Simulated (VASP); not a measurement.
# LaS (Fm-3m) in VASP: further runs

LaS is run at these levels: PBEsol; tasks: single point.

All numbers are computed with VASP 6.6.1; they aren't measurements. Logs are shortened: lines on timing, memory, paths and dates and some standing lists are left out, and cuts for length are marked.

### 1 The cell of the first run

It takes space group Fm-3m (No. 225, cubic). Conventional cell: a = 5.203 Å, b = 5.203 Å, c = 5.203 Å, α = 90.00°, β = 90.00°, γ = 90.00°. Within 3.4 Å of La (site symmetry m-3m) lie 6 S at 2.60 Å. Within 3.4 Å of S (site symmetry m-3m) lie 6 La at 2.60 Å.

### 2 Single point, PBEsol

INCAR reads:

```
PREC = Accurate ; ENCUT = 500
EDIFF = 1E-6 ; ISMEAR = 0
SIGMA = 0.1 ; LREAL = False
LASPH = True ; NELM = 200
ALGO = Normal ; ISIF = 2
LWAVE = False ; LCHARG = False
GGA = PS ; NBANDS = 16
GGA_COMPAT = False ; LMAXMIX = 6
```

KPOINTS reads:

```
Automatic mesh
0
Gamma
  14 14 14
```

POSCAR reads:

```
LaS
1.0
    0.0000000000      2.6016592291      2.6016592291
    2.6016592291      0.0000000000      2.6016592291
    2.6016592291      2.6016592291      0.0000000000
La S
1 1
Direct
    0.0000000000      0.0000000000      0.0000000000
    0.5000000000      0.5000000000      0.5000000000
```

Potentials or basis: VASP PAW PBE potentials, release 64 (La, S).

Command:

```bash
$ cat potpaw_PBE.64/La/POTCAR potpaw_PBE.64/S/POTCAR > POTCAR
$ mpirun -np 1 vasp_std > vasp.out
```

OUTCAR:

```text
PREC = Accurate
   ENCUT = 500
   EDIFF = 1E-6
   ISMEAR = 0
   LREAL = False
   LASPH = True
   NELM = 200
   ISIF = 2
   GGA = PS

 ion  position               nearest neighbor table
   1  0.000  0.000  0.000-   2 2.60   2 2.60   2 2.60   2 2.60   2 2.60   2 2.60
   2  0.500  0.500  0.500-   1 2.60   1 2.60   1 2.60   1 2.60   1 2.60   1 2.60

  LATTYP: Found a face centered cubic cell.
 ALAT       =     5.2033184582

  Lattice vectors:

 A1 = (   0.0000000000,   2.6016592291,   2.6016592291)
 A2 = (   2.6016592291,   0.0000000000,   2.6016592291)
 A3 = (   2.6016592291,   2.6016592291,   0.0000000000)

Analysis of symmetry for initial positions (statically):
=====================================================================
 Subroutine PRICEL returns:
 Original cell was already a primitive cell.

 Routine SETGRP: Setting up the symmetry group for a
 face centered cubic supercell.

 Subroutine GETGRP returns: Found 48 space group operations
 (whereof 48 operations were pure point group operations)
 out of a pool of 48 trial point group operations.

The static configuration has the point symmetry O_h .

Analysis of symmetry for dynamics (positions and initial velocities):
=====================================================================
 Subroutine PRICEL returns:
 Original cell was already a primitive cell.

 Routine SETGRP: Setting up the symmetry group for a
 face centered cubic supercell.

 Subroutine GETGRP returns: Found 48 space group operations
 (whereof 48 operations were pure point group operations)
 out of a pool of 48 trial point group operations.

The dynamic configuration has the point symmetry O_h .

 Subroutine INISYM returns: Found 48 space group operations
 (whereof 48 operations are pure point group operations),
 and found     1 'primitive' translations

----------------------------------------------------------------------------------------

                                     Primitive cell

  volume of cell :      35.2193

  direct lattice vectors                    reciprocal lattice vectors
     0.000000000  2.601659229  2.601659229    -0.192185047  0.192185047  0.192185047
     2.601659229  0.000000000  2.601659229     0.192185047 -0.192185047  0.192185047
     2.601659229  2.601659229  0.000000000     0.192185047  0.192185047 -0.192185047

  length of vectors
     3.679301766  3.679301766  3.679301766     0.332874265  0.332874265  0.332874265

  position of ions in fractional coordinates (direct lattice)
     0.000000000  0.000000000  0.000000000
     0.500000000  0.500000000  0.500000000
[... 78 lines left out ...]
   LREAL  =      F    real-space projection
   EDIFFG = 0.1E-04   stopping-criterion for IOM
   NSW    =      0    number of steps for IOM
   IBRION =     -1    ionic relax: 0-MD 1-quasi-New 2-CG
   NFREE  =      0    steps in history (QN), initial steepest desc. (CG)
   ISIF   =      2    stress and relaxation
   ISYM   =      2    0-nonsym 1-usesym 2-fastsym
   POTIM  = 0.5000    time-step for ionic-motion
   TEBEG  =    0.0;   TEEND  =   0.0 temperature during run
   PSTRESS=    0.0 pullay stress
   NELECT =      17.0000    total number of electrons
   NUPDOWN=      -1.0000    fix difference up-down
   EMIN   =  10.00;   EMAX   =-10.00  energy-range for DOS
   EFERMI =   0.00;   METHOD = LEGACY
   ISMEAR =     0;   SIGMA  =   0.10  broadening in eV -4-tet -1-fermi 0-gaus
   EFERMI_NEDOS =   21; number of points for ismear=-14 and -15
   IALGO  =     38    algorithm
   IMIX   =      4    mixing-type and parameters
     AMIX     =   0.40;   BMIX     =  1.00
     AMIX_MAG =   1.60;   BMIX_MAG =  1.00
  volume/ion in A,a.u.               =      17.61       118.84
  Fermi-wavevector in a.u.,A,eV,Ry     =   1.284194  2.426775 22.438115  1.649155
  Thomas-Fermi vector in A             =   2.416402
   LORBIT       =      0    0 simple, 1 ext, 2 COOP (PROOUT), +10 PAW based schemes
   GGA     = PS    functional components
   LHFCALC =     F    Hartree Fock is set to
   AEXX    =    0.0000 exact exchange contribution
   IVDW    =     0    specifies the selected vdW correction
   LEPSILON=     F    determine dielectric tensor
   LRPA    =     F    only Hartree local field effects (RPA)
 non-spin polarized calculation
 Gauss-broadening in eV      SIGMA  =   0.10
  energy-cutoff  :      500.00
  volume of cell :       35.22
 maximum number of plane-waves:       934
   NGX = 13   NGY = 13   NGZ = 13

 number of electron      17.0000000 magnetization

 Free energy of the ion-electron system (eV)
  ---------------------------------------------------
  ext. energy  EPLUGINS =         0.00000000
  ---------------------------------------------------
  free energy    TOTEN  =       -12.27607946 eV

  energy without entropy =      -12.27161002  energy(sigma->0) =      -12.27384474

 E-fermi :  12.5469     XC(G=0): -11.8907

 val. band max:       12.5454137145   @ k =  -0.1429   0.0714   0.0000
 cond. band min:      12.5673193430   @ k =  -0.4286   0.2857   0.0714
 fundamental gap:      0.0219056285
 Fermi energy:        12.5469020551

 k-point     1 :       0.0000    0.0000    0.0000
  band No.  band energies     occupation
      1     -19.3218      2.00000
      2      -2.4906      2.00000
      3      -2.4906      2.00000
      4      -2.4906      2.00000
      5      -1.2958      2.00000
      6       9.6671      2.00000
[... 433 lines left out ...]
      3      -2.8128      2.00000
      4      -2.7501      2.00000
      5       0.8370      2.00000
      6       7.2208      2.00000
[... 8 lines left out ...]
     15      16.7480      0.00000
     16      17.0421      0.00000

 [... further k-points ...]

------------------------ aborting loop because EDIFF is reached ----------------------------------------

  FORCE on cell =-STRESS in cart. coord.  units (eV):
  Direction    XX          YY          ZZ          XY          YZ          ZX
  --------------------------------------------------------------------------------------
  -------------------------------------------------------------------------------------
  Total       13.2501822     13.2501822     13.2501822      0.0000000      0.0000000      0.0000000
  in kB      602.7694080    602.7694080    602.7694080      0.0000000      0.0000000      0.0000000
  external PRESSURE =     602.7694080 kB  Pullay stress =       0.0000000 kB

 VOLUME and BASIS-vectors are now :
 -----------------------------------------------------------------------------
  energy-cutoff  :      500.00
  volume of cell :       35.22
      direct lattice vectors                 reciprocal lattice vectors
     0.000000000  2.601659229  2.601659229    -0.192185047  0.192185047  0.192185047
     2.601659229  0.000000000  2.601659229     0.192185047 -0.192185047  0.192185047
     2.601659229  2.601659229  0.000000000     0.192185047  0.192185047 -0.192185047

 POSITION                                       TOTAL-FORCE (eV/Angst)
 -----------------------------------------------------------------------------------
      0.00000      0.00000      0.00000        -0.000000     -0.000000     -0.000000
      2.60166      2.60166      2.60166         0.000000      0.000000      0.000000
 -----------------------------------------------------------------------------------
    total drift:                                0.000000      0.000000      0.000000

  FREE ENERGIE OF THE ION-ELECTRON SYSTEM (eV)
  ---------------------------------------------------
  free  energy   TOTEN  =       -12.2760794555 eV

  energy  without entropy=      -12.2716100216  energy(sigma->0) =      -12.27384474
```

OSZICAR:

```text
N       E                     dE             d eps       ncg     rms          rms(c)
DAV:   1     0.124232646327E+03    0.12423E+03   -0.60170E+03  3568   0.147E+03
DAV:   2     0.185067707368E+01   -0.12238E+03   -0.10502E+03  3824   0.225E+02
DAV:   3    -0.116714245814E+02   -0.13522E+02   -0.12727E+02  4808   0.919E+01
DAV:   4    -0.124824836424E+02   -0.81106E+00   -0.80647E+00  5424   0.202E+01
DAV:   5    -0.125112129577E+02   -0.28729E-01   -0.28726E-01  4784   0.314E+00    0.104E+01
DAV:   6    -0.123166146336E+02    0.19460E+00   -0.33476E-01  4704   0.293E+00    0.658E+00
DAV:   7    -0.122779675096E+02    0.38647E-01   -0.14258E-01  5440   0.245E+00    0.182E+00
DAV:   8    -0.122762442713E+02    0.17232E-02   -0.22942E-02  5720   0.121E+00    0.191E-01
DAV:   9    -0.122759583947E+02    0.28588E-03   -0.26380E-03  5360   0.548E-01    0.633E-02
DAV:  10    -0.122760042769E+02   -0.45882E-04   -0.35839E-04  5064   0.152E-01    0.380E-02
DAV:  11    -0.122760550200E+02   -0.50743E-04   -0.25172E-04  5640   0.116E-01    0.349E-02
DAV:  12    -0.122760750593E+02   -0.20039E-04   -0.86873E-05  4896   0.616E-02    0.238E-02
DAV:  13    -0.122760777146E+02   -0.26552E-05   -0.22893E-05  5920   0.321E-02    0.917E-03
DAV:  14    -0.122760794189E+02   -0.17043E-05   -0.14149E-05  4560   0.271E-02    0.810E-03
DAV:  15    -0.122760794555E+02   -0.36631E-07   -0.93907E-07  2952   0.914E-03
   1 F= -.12276079E+02 E0= -.12273845E+02  d E =-.446943E-02
```

stdout:

```text
POSCAR found type information on POSCAR LaS
 POSCAR found :  2 types and       2 ions
 scaLAPACK will be used
 -----------------------------------------------------------------------------
|                                                                             |
|                                                                             |
|     You enforced a specific xc type in the INCAR file but a different       |
|     I HOPE YOU KNOW WHAT YOU ARE DOING!                                     |
|                                                                             |
 -----------------------------------------------------------------------------

 LDA part: xc-table for (Slater+PW92), standard interpolation
 POSCAR, INCAR and KPOINTS ok, starting setup
 FFT: planning ... GRIDC
 FFT: planning ... GRID_SOFT
 FFT: planning ... GRID
 WAVECAR not read
 entering main loop
```

Wall time 67 s (1 thread of Intel Xeon (Emerald Rapids), shared host); peak memory 0.21 GiB.

What came out:

| Quantity | Value |
| --- | --- |
| Free energy | -12.2761 eV |
| Pressure | 60.3 GPa |
| Band gap on the k mesh | zero (an odd number of electrons rules out a gap without spin polarisation) |

Levels at points of the mesh, in eV from the Fermi level:
| k point | band 7 | band 8 | band 9 | band 10 | band 11 | band 12 |
| --- | --- | --- | --- | --- | --- | --- |
| (0.00, 0.00, 0.00) | -2.88 | -2.88 | 0.10 | 0.10 | 0.10 | 1.61 |
| (0.50, 0.00, 0.00) | -5.43 | -5.43 | 2.20 | 2.87 | 2.87 | 3.80 |
| (0.50, 0.50, 0.00) | -2.21 | -2.21 | -1.62 | 3.42 | 3.43 | 3.66 |

Caveat: the cell stands under pressure; the PAW data sets were made with another functional, which shifts forces and pressure a little; spin-orbit coupling is left out, which moves the levels of the heavy elements; an odd number of electrons without spin polarisation forces a metal; a magnetic or distorted state may lie lower.

### 3 Single point, PBEsol

This run uses another cell than the first one, of 19.80 Å³/atom.

INCAR reads:

```
ALGO = Normal
EDIFF = 1E-6
ENCUT = 500
GGA = PS
GGA_COMPAT = F
ISIF = 2
ISMEAR = 0
LASPH = T
LCHARG = F
LMAXMIX = 6
LREAL = F
LWAVE = F
NBANDS = 16
NELM = 200
PREC = Accurate
SIGMA = 0.1
```

KPOINTS reads:

```
k-points
0
Gamma
  14 14 14
```

POSCAR reads:

```
LaS
1.0
    0.0000000000      2.7051924653      2.7051924653
    2.7051924653      0.0000000000      2.7051924653
    2.7051924653      2.7051924653      0.0000000000
La S
1 1
Direct
    0.0000000000      0.0000000000      0.0000000000
    0.5000000000      0.5000000000      0.5000000000
```

Potentials or basis: VASP PAW PBE potentials, release 64 (La, S).

Command:

```bash
$ cat potpaw_PBE.64/La/POTCAR potpaw_PBE.64/S/POTCAR > POTCAR
$ mpirun -np 1 vasp_std > vasp.out
```

OUTCAR:

```text
EDIFF = 1E-6
   ENCUT = 500
   GGA = PS
   ISIF = 2
   ISMEAR = 0
   LASPH = T
   LREAL = F
   NELM = 200
   PREC = Accurate

 ion  position               nearest neighbor table
   1  0.000  0.000  0.000-   2 2.71   2 2.71   2 2.71   2 2.71   2 2.71   2 2.71
   2  0.500  0.500  0.500-   1 2.71   1 2.71   1 2.71   1 2.71   1 2.71   1 2.71

  LATTYP: Found a face centered cubic cell.
 ALAT       =     5.4103849306

  Lattice vectors:

 A1 = (   0.0000000000,   2.7051924653,   2.7051924653)
 A2 = (   2.7051924653,   0.0000000000,   2.7051924653)
 A3 = (   2.7051924653,   2.7051924653,   0.0000000000)

Analysis of symmetry for initial positions (statically):
=====================================================================
 Subroutine PRICEL returns:
 Original cell was already a primitive cell.

 Routine SETGRP: Setting up the symmetry group for a
 face centered cubic supercell.

 Subroutine GETGRP returns: Found 48 space group operations
 (whereof 48 operations were pure point group operations)
 out of a pool of 48 trial point group operations.

The static configuration has the point symmetry O_h .

Analysis of symmetry for dynamics (positions and initial velocities):
[... 159 lines left out ...]
 E-fermi :  11.2050     XC(G=0): -11.3272

 val. band max:       11.1892428398   @ k =   0.5000   0.2143   0.0000
 cond. band min:      11.2070715571   @ k =  -0.0714   0.0714   0.0000
 fundamental gap:      0.0178287173
 Fermi energy:        11.2050334867

 k-point     1 :       0.0000    0.0000    0.0000
  band No.  band energies     occupation
      1     -20.9973      2.00000
      2      -4.3558      2.00000
      3      -4.3558      2.00000
      4      -4.3558      2.00000
      5      -2.7857      2.00000
      6       8.1383      2.00000
[... 433 lines left out ...]
      3      -4.5772      2.00000
      4      -4.5350      2.00000
      5      -1.1375      2.00000
      6       5.9539      2.00000
[... 8 lines left out ...]
     15      14.6556      0.00000
     16      14.8962      0.00000

 [... further k-points ...]

------------------------ aborting loop because EDIFF is reached ----------------------------------------

  FORCE on cell =-STRESS in cart. coord.  units (eV):
  Direction    XX          YY          ZZ          XY          YZ          ZX
  --------------------------------------------------------------------------------------
  -------------------------------------------------------------------------------------
  Total        7.4448313      7.4448313      7.4448313     -0.0000000      0.0000000      0.0000000
  in kB      301.2596327    301.2596327    301.2596327     -0.0000000      0.0000000      0.0000000
  external PRESSURE =     301.2596327 kB  Pullay stress =       0.0000000 kB

 VOLUME and BASIS-vectors are now :
 -----------------------------------------------------------------------------
  energy-cutoff  :      500.00
  volume of cell :       39.59
      direct lattice vectors                 reciprocal lattice vectors
     0.000000000  2.705192465  2.705192465    -0.184829733  0.184829733  0.184829733
     2.705192465  0.000000000  2.705192465     0.184829733 -0.184829733  0.184829733
     2.705192465  2.705192465  0.000000000     0.184829733  0.184829733 -0.184829733

 POSITION                                       TOTAL-FORCE (eV/Angst)
 -----------------------------------------------------------------------------------
      0.00000      0.00000      0.00000        -0.000000     -0.000000     -0.000000
      2.70519      2.70519      2.70519         0.000000      0.000000      0.000000
 -----------------------------------------------------------------------------------
    total drift:                                0.000000      0.000000      0.000000

  FREE ENERGIE OF THE ION-ELECTRON SYSTEM (eV)
  ---------------------------------------------------
  free  energy   TOTEN  =       -13.4765155486 eV

  energy  without entropy=      -13.4717047815  energy(sigma->0) =      -13.47411017
```

OSZICAR:

```text
N       E                     dE             d eps       ncg     rms          rms(c)
DAV:   1     0.126282751810E+03    0.12628E+03   -0.59454E+03  3536   0.143E+03
DAV:   2     0.505033139837E+00   -0.12578E+03   -0.10866E+03  3928   0.217E+02
DAV:   3    -0.129339777342E+02   -0.13439E+02   -0.12892E+02  4920   0.941E+01
DAV:   4    -0.136474558081E+02   -0.71348E+00   -0.71040E+00  5456   0.187E+01
DAV:   5    -0.136707073798E+02   -0.23252E-01   -0.23248E-01  4792   0.289E+00    0.776E+00
DAV:   6    -0.135065809421E+02    0.16413E+00   -0.32636E-01  4864   0.279E+00    0.499E+00
DAV:   7    -0.134769382598E+02    0.29643E-01   -0.11083E-01  5688   0.216E+00    0.164E+00
DAV:   8    -0.134763007878E+02    0.63747E-03   -0.19060E-02  5808   0.113E+00    0.188E-01
DAV:   9    -0.134762206971E+02    0.80091E-04   -0.27581E-03  5712   0.521E-01    0.795E-02
DAV:  10    -0.134763698554E+02   -0.14916E-03   -0.64324E-04  4840   0.181E-01    0.392E-02
DAV:  11    -0.134764673332E+02   -0.97478E-04   -0.49318E-04  6216   0.154E-01    0.396E-02
DAV:  12    -0.134765041016E+02   -0.36768E-04   -0.13740E-04  4584   0.814E-02    0.210E-02
DAV:  13    -0.134765113435E+02   -0.72419E-05   -0.42050E-05  6320   0.393E-02    0.131E-02
DAV:  14    -0.134765152740E+02   -0.39305E-05   -0.24900E-05  4568   0.340E-02    0.828E-03
DAV:  15    -0.134765155486E+02   -0.27459E-06   -0.38368E-06  4712   0.128E-02
   1 F= -.13476516E+02 E0= -.13474110E+02  d E =-.481077E-02
```

stdout:

```text
POSCAR found type information on POSCAR LaS
 POSCAR found :  2 types and       2 ions
 scaLAPACK will be used
 -----------------------------------------------------------------------------
|                                                                             |
|                                                                             |
|     You enforced a specific xc type in the INCAR file but a different       |
|     I HOPE YOU KNOW WHAT YOU ARE DOING!                                     |
|                                                                             |
 -----------------------------------------------------------------------------

 LDA part: xc-table for (Slater+PW92), standard interpolation
 POSCAR, INCAR and KPOINTS ok, starting setup
 FFT: planning ... GRIDC
 FFT: planning ... GRID_SOFT
 FFT: planning ... GRID
 WAVECAR not read
 entering main loop
```

Wall time 71 s (1 thread of Intel Xeon 8481C, shared host); peak memory 0.22 GiB.

What came out:

- Free energy: -13.4765 eV
- Pressure: 30.1 GPa
- Band gap on the k mesh: zero (an odd number of electrons rules out a gap without spin polarisation)

Levels at points of the mesh, in eV from the Fermi level:
```csv
k point,band 6,band 7,band 8,band 9,band 10,band 11
"(0.00, 0.00, 0.00)",-3.07,-3.07,-3.07,0.13,0.13,0.13
"(0.50, 0.00, 0.00)",-6.18,-5.21,-5.21,1.81,2.43,2.43
"(0.50, 0.50, 0.00)",-2.72,-2.72,-2.58,-2.51,2.83,2.84
```

Caveat: the cell stands under pressure; the PAW data sets were made with another functional, which shifts forces and pressure a little; spin-orbit coupling is left out, which moves the levels of the heavy elements; an odd number of electrons without spin polarisation forces a metal; a magnetic or distorted state may lie lower.

The gap in the log of VASP goes by the Fermi energy; the results here count the filled bands.